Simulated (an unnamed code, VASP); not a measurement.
# Si3N4 (Nierite): VASP beside the unnamed code

Aim: how closely do two programs agree when they are given the same cell, functional and k mesh?

Program: the unnamed code. Level of theory: plane waves, with VASP 6.6.1 beside it; single point at LDA. Results are calculated unless marked as measured.

## (1) The structure

The structure is trigonal, space group P31c (No. 159). Conventional cell: a = 7.765 Å, b = 7.765 Å, c = 5.628 Å, α = 90.00°, β = 90.00°, γ = 120.00°. Si has 4 N at 1.71 to 1.93 Å nearest. Nearest to Si lie 4 N at 1.64 to 1.82 Å. N has 3 Si at 1.71 to 1.93 Å nearest. N has 3 Si at 1.64 to 1.82 Å nearest. N has 3 Si at 1.74 Å nearest. Nearest to N lie 3 Si at 1.72 Å. Farther neighbours and most contacts between anions are not listed.

Structure file:

```cif
data_structure
_symmetry_space_group_name_H-M 'P31c'
_symmetry_Int_Tables_number 159
_cell_length_a 7.7650
_cell_length_b 7.7650
_cell_length_c 5.6275
_cell_angle_alpha 90.000
_cell_angle_beta 90.000
_cell_angle_gamma 120.000
_cell_volume 293.85
loop_
_atom_site_label
_atom_site_type_symbol
_atom_site_symmetry_multiplicity
_atom_site_Wyckoff_symbol
_atom_site_fract_x
_atom_site_fract_y
_atom_site_fract_z
_atom_site_occupancy
Si1 Si 6 c 0.83420 0.08620 0.48320 1
Si2 Si 6 c 0.48940 0.57090 0.69040 1
N1 N 6 c 0.69080 0.04540 0.73000 1
N2 N 6 c 0.65120 0.61290 0.47800 1
N3 N 2 b 0.66667 0.33333 0.13400 1
N4 N 2 a 0.00000 0.00000 0.47100 1
```

## (2) VASP: single point, LDA

With cell and atoms fixed, the geometry can't cause a difference; cores, projectors, grids and the points listed under the comparison can.

Lines of VASP's logs that name or quote its potential files are left out.

The input, INCAR:

```
SYSTEM = Si3N4
PREC = Accurate
ENCUT = 520
EDIFF = 1E-07
NELM = 100
ISMEAR = 0
SIGMA = 0.01
LREAL = Auto
ALGO = Fast
GGA = CA
LORBIT = 11
LWAVE = .FALSE.
LCHARG = .FALSE.
NCORE = 8
```

The input, POSCAR:

```
Si3N4
1.0
    7.7650000000      0.0000000000      0.0000000000
   -3.8825000000      6.7246872604      0.0000000000
    0.0000000000      0.0000000000      5.6275000000
Si N
12 16
Direct
    0.8342000000      0.0862000000      0.4832000000
    0.9138000000      0.7480000000      0.4832000000
    0.2520000000      0.1658000000      0.4832000000
    0.0862000000      0.8342000000      0.9832000000
    0.7480000000      0.9138000000      0.9832000000
    0.1658000000      0.2520000000      0.9832000000
    0.4894000000      0.5709000000      0.6904000000
    0.4291000000      0.9185000000      0.6904000000
    0.0815000000      0.5106000000      0.6904000000
    0.5709000000      0.4894000000      0.1904000000
    0.9185000000      0.4291000000      0.1904000000
    0.5106000000      0.0815000000      0.1904000000
    0.6908000000      0.0454000000      0.7300000000
    0.9546000000      0.6454000000      0.7300000000
    0.3546000000      0.3092000000      0.7300000000
    0.0454000000      0.6908000000      0.2300000000
    0.6454000000      0.9546000000      0.2300000000
    0.3092000000      0.3546000000      0.2300000000
    0.6512000000      0.6129000000      0.4780000000
    0.3871000000      0.0383000000      0.4780000000
    0.9617000000      0.3488000000      0.4780000000
    0.6129000000      0.6512000000      0.9780000000
    0.0383000000      0.3871000000      0.9780000000
    0.3488000000      0.9617000000      0.9780000000
    0.6666666667      0.3333333333      0.1340000000
    0.3333333333      0.6666666667      0.6340000000
    0.0000000000      0.0000000000      0.4710000000
    0.0000000000      0.0000000000      0.9710000000
```

The input, KPOINTS:

```
Automatic mesh
0
Gamma
3 3 4
0 0 0
```

PAW data sets: Si and N (PBE family, release 64).

Launch:

```sh
$ mpirun -np 8 vasp_std
```

Numbers of over 12 decimals in the logs are rounded to 6 here.

Log:

```text
[banner, memory and clock lines left out]
running    8 mpi-ranks, on    1 nodes
 distrk:  each k-point on    8 cores,    1 groups
 distr:  one band on    8 cores,    1 groups

 POSCAR found type information on POSCAR SiN
 POSCAR found :  2 types and      28 ions
|                                                                             |
|           W    W    AA    RRRRR   N    N  II  N    N   GGGG   !!!           |
|           W    W   A  A   R    R  NN   N  II  NN   N  G    G  !!!           |
|           W    W  A    A  R    R  N N  N  II  N N  N  G       !!!           |
|           W WW W  AAAAAA  RRRRR   N  N N  II  N  N N  G  GGG   !            |
|           WW  WW  A    A  R   R   N   NN  II  N   NN  G    G                |
|           W    W  A    A  R    R  N    N  II  N    N   GGGG   !!!           |
|                                                                             |
|     For optimal performance we recommend to set                             |
|       NCORE = 2 up to number-of-cores-per-socket                            |
|     NCORE specifies how many cores store one orbital (NPAR=cpu/NCORE).      |
|     This setting can greatly improve the performance of VASP for DFT.       |
|     The default, NCORE=1 might be grossly inefficient on modern             |
|     multi-core architectures or massively parallel machines. Do your        |
|     Unfortunately you need to use the default for GW and RPA                |
|     calculations (for HF NCORE is supported but not extensively tested      |
|     yet).                                                                   |
|                                                                             |

|                                                                             |
|               ----> ADVICE to this user running VASP <----                  |
|                                                                             |
|     You enforced a specific xc type in the INCAR file but a different       |
|     [... a line on the potential file left out ...]
|     I HOPE YOU KNOW WHAT YOU ARE DOING!                                     |
|                                                                             |

 LDA part: xc-table for (Slater(with rela. corr.)+CA(PZ))
 , standard interpolation
 POSCAR, INCAR and KPOINTS ok, starting setup
 FFT: planning ... GRIDC
 FFT: planning ... GRID_SOFT
 FFT: planning ... GRID
 WAVECAR not read
 entering main loop
       N       E                     dE             d eps       ncg     rms          rms(c)
DAV:   1     0.588157045300E+03    0.58816E+03   -0.63537E+04  1580   0.150E+03
DAV:   2    -0.225306495385E+03   -0.81346E+03   -0.78792E+03  1986   0.304E+02
DAV:   3    -0.277327717214E+03   -0.52021E+02   -0.51663E+02  1880   0.832E+01
DAV:   4    -0.278539101813E+03   -0.12114E+01   -0.12076E+01  2000   0.128E+01
DAV:   5    -0.278563295529E+03   -0.24194E-01   -0.24161E-01  1856   0.185E+00    0.379E+01
RMM:   6    -0.245394613544E+03    0.33169E+02   -0.11639E+02  1638   0.315E+01    0.169E+01
RMM:   7    -0.246590392679E+03   -0.11958E+01   -0.31427E+01  1830   0.184E+01    0.841E+00
RMM:   8    -0.246107372450E+03    0.48302E+00   -0.23776E+00  1783   0.629E+00    0.287E+00
RMM:   9    -0.246124270883E+03   -0.16898E-01   -0.57102E-01  1882   0.277E+00    0.118E+00
RMM:  10    -0.246100465860E+03    0.23805E-01   -0.37186E-01  1965   0.192E+00    0.407E-01
RMM:  11    -0.246105745748E+03   -0.52799E-02   -0.64352E-02  2057   0.748E-01    0.438E-01
RMM:  12    -0.246106300974E+03   -0.55523E-03   -0.50426E-02  1868   0.666E-01    0.288E-01
RMM:  13    -0.246103260290E+03    0.30407E-02   -0.75844E-03  1876   0.405E-01    0.989E-02
RMM:  14    -0.246103239263E+03    0.21027E-04   -0.26636E-03  1883   0.148E-01    0.282E-02
RMM:  15    -0.246103291984E+03   -0.52721E-04   -0.53318E-04  2036   0.735E-02    0.327E-02
RMM:  16    -0.246103275137E+03    0.16846E-04   -0.67242E-05  1886   0.321E-02    0.123E-02
RMM:  17    -0.246103274659E+03    0.47799E-06   -0.17341E-05  1924   0.147E-02    0.578E-03
RMM:  18    -0.246103275981E+03   -0.13221E-05   -0.50447E-06  2050   0.703E-03    0.895E-03
RMM:  19    -0.246103274720E+03    0.12619E-05   -0.27862E-06  1879   0.542E-03    0.304E-03
RMM:  20    -0.246103274628E+03    0.91972E-07   -0.14358E-06  1869   0.353E-03    0.260E-03
RMM:  21    -0.246103274646E+03   -0.18024E-07   -0.16140E-07  1257   0.149E-03
   1 F= -.24610327E+03 E0= -.24610327E+03  d E =-.342866E-27
```

OUTCAR, selected parts (step 2):

```text
ion  position               nearest neighbor table
   1  0.834  0.086  0.483-  13 1.71  27 1.72  21 1.77  17 1.93  11 2.91   8 2.98   3 2.98   2 2.98
                            12 2.99   5 3.04   5 3.04   9 3.09
   2  0.914  0.748  0.483-  14 1.71  27 1.72  19 1.77  16 1.93  10 2.91   9 2.98   1 2.98   3 2.98
                            11 2.99   4 3.04   4 3.04   7 3.09
   3  0.252  0.166  0.483-  15 1.71  27 1.72  20 1.77  18 1.93  12 2.91   7 2.98   1 2.98   2 2.98
                            10 2.99   6 3.04   6 3.04   8 3.09
   4  0.086  0.834  0.983-  16 1.71  28 1.72  24 1.77  14 1.93   8 2.91  11 2.98   5 2.98   6 2.98
                             9 2.99   2 3.04   2 3.04  12 3.09
   5  0.748  0.914  0.983-  17 1.71  28 1.72  22 1.77  13 1.93   7 2.91  12 2.98   4 2.98   6 2.98
                             8 2.99   1 3.04   1 3.04  10 3.09
   6  0.166  0.252  0.983-  18 1.71  28 1.72  23 1.77  15 1.93   9 2.91  10 2.98   5 2.98   4 2.98
                             7 2.99   3 3.04   3 3.04  11 3.09
   7  0.489  0.571  0.690-  19 1.64  26 1.74  15 1.77  22 1.82   5 2.91   9 2.96   8 2.96   3 2.98
                             6 2.99  10 3.02  10 3.02   2 3.09
   8  0.429  0.919  0.690-  20 1.64  26 1.74  13 1.77  24 1.82   4 2.91   7 2.96   9 2.96   1 2.98
                             5 2.99  12 3.02  12 3.02   3 3.09
   9  0.081  0.511  0.690-  21 1.64  26 1.74  14 1.77  23 1.82   6 2.91   7 2.96   8 2.96   2 2.98
                             4 2.99  11 3.02  11 3.02   1 3.09
  10  0.571  0.489  0.190-  22 1.64  25 1.74  18 1.77  19 1.82   2 2.91  11 2.96  12 2.96   6 2.98
                             3 2.99   7 3.02   7 3.02   5 3.09
  11  0.919  0.429  0.190-  23 1.64  25 1.74  16 1.77  21 1.82   1 2.91  10 2.96  12 2.96   4 2.98
                             2 2.99   9 3.02   9 3.02   6 3.09
  12  0.511  0.081  0.190-  24 1.64  25 1.74  17 1.77  20 1.82   3 2.91  11 2.96  10 2.96   5 2.98
                             1 2.99   8 3.02   8 3.02   4 3.09
  13  0.691  0.045  0.730-   1 1.71   8 1.77   5 1.93
  14  0.955  0.645  0.730-   2 1.71   9 1.77   4 1.93
  15  0.355  0.309  0.730-   3 1.71   7 1.77   6 1.93
  16  0.045  0.691  0.230-   4 1.71  11 1.77   2 1.93
  17  0.645  0.955  0.230-   5 1.71  12 1.77   1 1.93
  18  0.309  0.355  0.230-   6 1.71  10 1.77   3 1.93
  19  0.651  0.613  0.478-   7 1.64   2 1.77  10 1.82
  20  0.387  0.038  0.478-   8 1.64   3 1.77  12 1.82
  21  0.962  0.349  0.478-   9 1.64   1 1.77  11 1.82
  22  0.613  0.651  0.978-  10 1.64   5 1.77   7 1.82
  23  0.038  0.387  0.978-  11 1.64   6 1.77   9 1.82
  24  0.349  0.962  0.978-  12 1.64   4 1.77   8 1.82
  25  0.667  0.333  0.134-  11 1.74  12 1.74  10 1.74
  26  0.333  0.667  0.634-   8 1.74   9 1.74   7 1.74
  27  0.000  0.000  0.471-   1 1.72   3 1.72   2 1.72
  28  0.000  0.000  0.971-   5 1.72   4 1.72   6 1.72

  LATTYP: Found a hexagonal cell.
 ALAT       =     7.7650000000
 C/A-ratio  =     0.7247263361

 Subroutine GETGRP returns: Found  6 space group operations
 (whereof  3 operations were pure point group operations)

The static configuration has the point symmetry C_3 .
 The point group associated with its full space group is C_3v.

 Found     10 irreducible k-points:

   k-points           NKPTS =     10   k-points in BZ     NKDIM =     10   number of bands    NBANDS=     79

   dimension x,y,z NGX =    60 NGY =   60 NGZ =   42
   dimension x,y,z NGXF=   120 NGYF=  120 NGZF=   84

   ENCUT  =  520.0 eV  38.22 Ry    6.18 a.u.  14.44 14.44 10.46*2*pi/ulx,y,z

   NELECT =     128.0000    total number of electrons

 k-points in reciprocal lattice and weights: Automatic mesh
   0.00000000  0.00000000  0.00000000       0.028
   0.33333333  0.00000000  0.00000000       0.167
   0.33333333  0.33333333  0.00000000       0.056
   0.00000000  0.00000000  0.25000000       0.056
   0.33333333  0.00000000  0.25000000       0.333
   0.33333333  0.33333333  0.25000000       0.056
  -0.33333333 -0.33333333  0.25000000       0.056
   0.00000000  0.00000000  0.50000000       0.028
   0.33333333  0.00000000  0.50000000       0.167
   0.33333333  0.33333333  0.50000000       0.056

 average (electrostatic) potential at core
       1 -82.3129       2 -82.3129       3 -82.3129       4 -82.3129       5 -82.3129
       6 -82.3129       7 -81.9679       8 -81.9679       9 -81.9679      10 -81.9679
      11 -81.9679      12 -81.9679      13 -60.8552      14 -60.8552      15 -60.8552
      16 -60.8552      17 -60.8552      18 -60.8552      19 -60.8223      20 -60.8223
      21 -60.8223      22 -60.8223      23 -60.8223      24 -60.8223      25 -60.9219
      26 -60.9219      27 -61.5219      28 -61.5219

 E-fermi :   6.1149

 k-point     1 :       0.0000    0.0000    0.0000
  band No.  band energies     occupation
    ...
     60       5.6043      2.00000
     61       5.6203      2.00000
     62       5.6203      2.00000
     63       5.9411      2.00000
     64       6.0411      2.00000
     65      10.0534      0.00000
     66      10.0534      0.00000
     67      10.5046      0.00000
     68      10.8825      0.00000
     69      10.8825      0.00000
    ...

 k-point     2 :       0.3333    0.0000    0.0000
  band No.  band energies     occupation
    ...
     60       5.5317      2.00000
     61       5.5867      2.00000
     62       5.6762      2.00000
     63       5.7668      2.00000
     64       5.8399      2.00000
     65      10.2181      0.00000
     66      10.4070      0.00000
     67      10.9235      0.00000
     68      11.0387      0.00000
     69      11.1366      0.00000
    ...

 k-point     3 :       0.3333    0.3333    0.0000
  band No.  band energies     occupation
    ...
     60       5.4480      2.00000
     61       5.4480      2.00000
     62       5.6418      2.00000
     63       5.6418      2.00000
     64       5.7698      2.00000
     65      10.4850      0.00000
     66      10.4850      0.00000
     67      10.9804      0.00000
     68      11.3258      0.00000
     69      11.3258      0.00000
    ...

  Total      -11.2775470    -11.2775470     -6.1181351      0.0000000      0.0000000     -0.0000000
  in kB      -61.4888222    -61.4888222    -33.3580448      0.0000000      0.0000000     -0.0000000
  external PRESSURE =     -52.1118964 kB  Pullay stress =       0.0000000 kB

  energy-cutoff  :      520.00
  volume of cell :      293.85
      direct lattice vectors                 reciprocal lattice vectors
     7.765000000  0.000000000  0.000000000     0.128783001  0.074352900  0.000000000
    -3.882500000  6.724687260  0.000000000     0.000000000  0.148705800  0.000000000
     0.000000000  0.000000000  5.627500000     0.000000000  0.000000000  0.177698801

 POSITION                                       TOTAL-FORCE (eV/Angst)
 -----------------------------------------------------------------------------------
      6.14289      0.57967      2.71921        -1.732376      0.107923     -0.988158
      4.19155      5.03007      2.71921         0.772724     -1.554243     -0.988158
      1.31306      1.11495      2.71921         0.959652      1.446320     -0.988158
     -2.56944      5.60973      5.53296         0.959652     -1.446320     -0.988158
      2.26039      6.14502      5.53296        -1.732376     -0.107923     -0.988158
      0.30905      1.69462      5.53296         0.772724      1.554243     -0.988158
      1.58367      3.83912      3.88523        -0.015496     -1.349867      2.129409
     -0.23411      6.17663      3.88523         1.176767      0.661514      2.129409
     -1.34956      3.43363      3.88523        -1.161271      0.688354      2.129409
      2.53294      3.29106      1.07148        -1.161271     -0.688354      2.129409
      5.46617      2.88556      1.07148        -0.015496      1.349867      2.129409
      3.64839      0.54806      1.07148         1.176767     -0.661514      2.129409
      5.18780      0.30530      4.10807         1.239056     -3.751648      2.021354
      4.90670      4.34011      4.10807         2.629494      2.948878      2.021354
      1.55300      2.07927      4.10807        -3.868551      0.802770      2.021354
     -2.32950      4.64541      1.29432        -3.868551     -0.802770      2.021354
      1.30530      6.41939      1.29432         1.239056      3.751648      2.021354
      1.02420      2.38457      1.29432         2.629494     -2.948878      2.021354
      2.67698      4.12156      2.68995         2.339318      0.728519     -3.634655
      2.85713      0.25756      2.68995        -1.800575      1.661649     -3.634655
      6.11338      2.34557      2.68995        -0.538743     -2.390168     -3.634655
      2.23088      4.37912      5.50370        -0.538743      2.390168     -3.634655
     -1.20552      2.60313      5.50370         2.339318     -0.728519     -3.634655
     -1.02537      6.46713      5.50370        -1.800575     -1.661649     -3.634655
      3.88250      2.24156      0.75409        -0.000000      0.000000      1.051383
     -0.00000      4.48312      3.56784        -0.000000      0.000000      1.051383
      0.00000      0.00000      2.65055        -0.000000      0.000000      0.364765
      0.00000      0.00000      5.46430        -0.000000      0.000000      0.364765
 -----------------------------------------------------------------------------------
    total drift:                               -0.000002     -0.000004      0.011117

  FREE ENERGIE OF THE ION-ELECTRON SYSTEM (eV)
  ---------------------------------------------------
  free  energy   TOTEN  =      -246.1032746456 eV

  energy  without entropy=     -246.1032746456  energy(sigma->0) =     -246.10327465

 total charge
# of ion       s       p       d       tot
------------------------------------------
    1        0.676   0.941   0.000   1.617
    2        0.676   0.941   0.000   1.617
    3        0.676   0.941   0.000   1.617
    4        0.676   0.941   0.000   1.617
    5        0.676   0.941   0.000   1.617
    6        0.676   0.941   0.000   1.617
    7        0.678   0.973   0.000   1.651
    8        0.678   0.973   0.000   1.651
    9        0.678   0.973   0.000   1.651
   10        0.678   0.973   0.000   1.651
   11        0.678   0.973   0.000   1.651
   12        0.678   0.973   0.000   1.651
   13        1.229   2.601   0.000   3.829
   14        1.229   2.601   0.000   3.829
   15        1.229   2.601   0.000   3.829
   16        1.229   2.601   0.000   3.829
   17        1.229   2.601   0.000   3.829
   18        1.229   2.601   0.000   3.829
   19        1.208   2.712   0.000   3.921
   20        1.208   2.712   0.000   3.921
   21        1.208   2.712   0.000   3.921
   22        1.208   2.712   0.000   3.921
   23        1.208   2.712   0.000   3.921
   24        1.208   2.712   0.000   3.921
   25        1.215   2.692   0.000   3.907
   26        1.215   2.692   0.000   3.907
   27        1.212   2.730   0.000   3.942
   28        1.212   2.730   0.000   3.942
--------------------------------------------------
tot         27.602  54.205   0.000  81.807

[... 3 further parts left out ...]
```

The PAW data sets were made with PBE, though LDA sets exist; this is a small mismatch.

(Continued in part 2 of 2.)

[Lines on the potential files, build, host, timing and source positions are cut from VASP's logs without a mark.]

[Logs are printed without paths, hosts, clocks, repeated set-up lines and the standing remarks that a program may print on its own settings, such as how far it seeks lower states.]

[Hosts, paths, dates, database ids (printed as entryN), source tags and the programs' standing remarks are cut or masked in the printed files.]

[VASP's PBE data sets in a run with another functional are called a small mismatch above; for pressures it isn't always small: they can move by 1 GPa and more.]
